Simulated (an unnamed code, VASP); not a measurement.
# TaS2: VASP beside the unnamed code, part 2 of 2

One calculation is typed for both programs; each brings its own data sets. How far apart do they land? The cell is taken from a series of runs on this material, whose earlier steps may have relaxed, scaled, displaced or heated it; both programs get it as it stands.

VASP 6.6.1 and the unnamed code.

So far: The starting structure; VASP: relaxation of cell and atoms, PBEsol, pair 1; the unnamed code: relaxation of cell and atoms, PBEsol, pair 1; Side by side.

### 5. VASP: relaxation of cell and atoms, PBEsol, pair 2

Level of this step: PBEsol; plane waves and PAW (Ta_pv, S) (VASP).

The relaxed volume is the usual yardstick between codes: in a stiff, nearly cubic crystal its relative difference is about their pressure difference at one cell divided by the bulk modulus.

Contents of INCAR:

```
SYSTEM = TaS2
PREC = Accurate
ENCUT = 500
EDIFF = 1E-07
NELM = 120
ISMEAR = 1
SIGMA = 0.2
LREAL = .FALSE.
ALGO = Normal
GGA = PS
NBANDS = 17
LASPH = .TRUE.
LORBIT = 11
LWAVE = .FALSE.
LCHARG = .FALSE.
ISIF = 3
IBRION = 2
NSW = 80
EDIFFG = -0.005
GGA_COMPAT = .FALSE.
NELMIN = 4
KPAR = 2
```

Contents of POSCAR:

```
TaS2
1.0
    3.3194220000      0.0000000000      0.0000000000
   -1.6597110000      2.8747040000      0.0000000000
    0.0000000000      0.0000000000      5.9339060000
Ta S
1 2
Direct
    0.0000000000      0.0000000000      0.0000000000
    0.3333332754      0.6666665507      0.2594495093
    0.6666667246      0.3333334493      0.7405504907
```

Contents of KPOINTS:

```
Automatic mesh
0
Gamma
15 15 8
0 0 0
```

PAW data sets: Ta_pv and S (PBE family, release 64).

The run is started by

```sh
mpirun -np 2 vasp_std
```

Numbers of over 12 decimals in the logs are rounded to 6 here.

Output:

```text
[banner, memory and clock lines left out]
running    2 mpi-ranks, on    1 nodes
[...]
[... a notice as in an earlier step ...]

 LDA part: xc-table for (Slater+PW92), standard interpolation
 POSCAR, INCAR and KPOINTS ok, starting setup
[...]
entering main loop
       N       E                     dE             d eps       ncg     rms          rms(c)
DAV:   1     0.145108879019E+03    0.14511E+03   -0.11362E+04  6528   0.118E+03
DAV:   2    -0.198612926691E+02   -0.16497E+03   -0.16224E+03  8596   0.295E+02
DAV:   3    -0.259495266862E+02   -0.60882E+01   -0.60489E+01  8550   0.546E+01
DAV:   4    -0.260165195075E+02   -0.66993E-01   -0.66921E-01  8766   0.628E+00
[...]
DAV:  13    -0.245762292039E+02    0.12820E-05   -0.14463E-05  8035   0.254E-02    0.382E-03
DAV:  14    -0.245762293117E+02   -0.10786E-06   -0.10604E-06  8387   0.728E-03    0.281E-03
DAV:  15    -0.245762292847E+02    0.27069E-07   -0.86897E-08  5718   0.233E-03
   1 F= -.24576229E+02 E0= -.24576035E+02  d E =-.245762E+02
[... from here on, the cycles between the ionic steps are left out ...]
   2 F= -.24576197E+02 E0= -.24576005E+02  d E =0.321228E-04
   3 F= -.24576256E+02 E0= -.24576063E+02  d E =-.269127E-04
   4 F= -.24576266E+02 E0= -.24576077E+02  d E =-.967563E-05
 trial-energy change:   -0.000010  1 .order   -0.000010   -0.000016   -0.000003
 step:   1.0788(harm=  1.0788)  dis= 0.00031  next Energy=   -24.576266 (dE=-0.994E-05)
 reached required accuracy - stopping structural energy minimisation
```

Hardware: 2 MPI ranks of Intel Xeon Platinum 8559C (Emerald Rapids), shared host.

Parts of OUTCAR (step 5):

```text
  Total       -0.0030226     -0.0030226      0.0007445      0.0000000      0.0000000      0.0000000
  in kB       -0.0855075     -0.0855076      0.0210611      0.0000000      0.0000000      0.0000000
  external PRESSURE =      -0.0499847 kB  Pullay stress =       0.0000000 kB

 POSITION                                       TOTAL-FORCE (eV/Angst)
 -----------------------------------------------------------------------------------
      0.00000      0.00000      0.00000         0.000000      0.000000      0.000000
      0.00000      1.91607      1.54122        -0.000000     -0.000000      0.002059
      1.65936      0.95803      4.39639         0.000000      0.000000     -0.002059
 -----------------------------------------------------------------------------------
    total drift:                               -0.000000      0.000000     -0.000000

  FREE ENERGIE OF THE ION-ELECTRON SYSTEM (eV)
  ---------------------------------------------------
  free  energy   TOTEN  =       -24.5762658730 eV

  energy  without entropy=      -24.5756994797  energy(sigma->0) =      -24.57607708

[... 2 parts as in an earlier step ...]

[... 2 further parts left out ...]
[key lines of the parts left out:]
E-fermi :   5.5945
```

### 6. The unnamed code: relaxation of cell and atoms, PBEsol, pair 2

The same cell, functional, mesh and smearing now go to the unnamed code, which takes its cutoff from its data sets.

The cell is taken from a series of runs on this material, whose earlier steps may have relaxed, scaled, displaced or heated it; both programs get it as it stands.

Contents of input.yaml:

```yaml
crystal:
  lattice:
    - [3.3194217588, 0.0, 0.0]
    - [-1.6597108794, 2.874703569, 0.0]
    - [0.0, 0.0, 5.9339059592]
  atoms:
    - { symbol: Ta, position: [0.0, 0.0, 0.0] }
    - { symbol: S, position: [0.3333333333, 0.6666666667, 0.2594494337] }
    - { symbol: S, position: [0.6666666667, 0.3333333333, 0.7405505663] }
kpoints:
  mp_grid: { grid: [15, 15, 8] }
hamiltonian:
  xc: pbesol
  pseudopotentials: { kind: paw, paw: { folder: soft_1 }, xc_functional: pbe }
scf:
  occupations: { method: methfessel_paxton, width: 0.2 }
output:
  forces: true
  stress: true
  eigenvalues: true
relax:
  adjacent_minimum: "off"
  f_tol: 0.001
  max_steps: 60
  cell: { stress_tol: 0.01 }
```

The run is started by

```sh
dft run input.yaml --threads 4 --pin off --max-ram 16384MiB --backend cpu --events-out ev --progress --plain --runs-dir out
```

Output:

```text
[...]
Crystal: 3 atoms, lattice volume = 56.623 Å³
Basis set: ecut = 420 eV, 1123 PW (Γ), exchange–correlation on 48×48×80 points (8 copies of the dense FFT grid, shifted against one another)
Bands: 17, of which v1, the nominal top of the filled ones, is band 13 counted from 1 (12 counted from 0)
Symmetry: 12 space group operations
[...]
k-points: 192 of 1800
[...]
--- Relaxed structure (3 steps of the walk, 3 accepted, 1 SCFs on fresh bases) ---
[...]
cell:  # Å, volume = 56.6377 Å³
    - [3.318891, 0.0, 1.012411613765597e-19]
    - [-1.659446, 2.874244, 0]
    - [1.8098198254427703e-19, 0.0, 5.937299]
  atoms:
    - { symbol: Ta, position: [0, 0, 0] }
    - { symbol: S, position: [0.333333, 0.666667, 0.259345] }
    - { symbol: S, position: [0.666667, 0.333333, 0.740655] }
[key lines of the parts left out:]
SCF converged after 10 iterations
Free energy (F): -11580.488337 eV
Fermi energy:    10.598367 eV
P = ⅓ Tr σ = 0.0030 GPa (0.030 kbar)
```

The job ended after 11 s (4 threads of Arm Neoverse V1, shared host; peak memory 0.47 GiB).

### 7. Differences

What differs besides the data sets and the points named for the pairs above, as far as they apply: the data sets hold 25 valence electrons in the unnamed code (on its PAW soft_1 files) and 23 in VASP. Total energies have different zeros and are not compared.

The two programs side by side:

| quantity | unnamed code | VASP | difference |
| --- | --- | --- | --- |
| volume (Å³) | 56.64 | 56.64 | +0.00 % |
| edge a after relaxation, in the typed setting (Å) | 3.319 | 3.319 | +0.01 % |
| edge c after relaxation, in the typed setting (Å) | 5.937 | 5.938 | -0.01 % |

### 8. What came out

```json
{"difference in volume (relaxation of cell and atoms, PBEsol, pair 1)": "0.087 %", "difference in edge a after relaxation, in the typed setting (relaxation of cell and atoms, PBEsol, pair 2)": "0.0060 %"}
```

The difference in volume is 0.087 % (relaxation of cell and atoms, PBEsol, pair 1), within the 1.2 % picked in this series as the mark of a large difference, as far as the stopping tolerances let one tell. The data sets hold unlike numbers of valence electrons (25 in the unnamed code and 23 in VASP), so part of the differences may come from the potentials. 1 further pair of this series is not shown here. How closely two codes agree says nothing of how well the functional describes the real material.

[Lines on the potential files, build, host, timing and source positions are cut from VASP's logs without a mark.]

[Logs are printed without paths, hosts, clocks, repeated set-up lines and the standing remarks that a program may print on its own settings, such as how far it seeks lower states.]

[Hosts, paths, dates, database ids (printed as entryN), source tags and the programs' standing remarks are cut or masked in the printed files.]

[VASP runs that did not converge can be left out without a line of their own.]
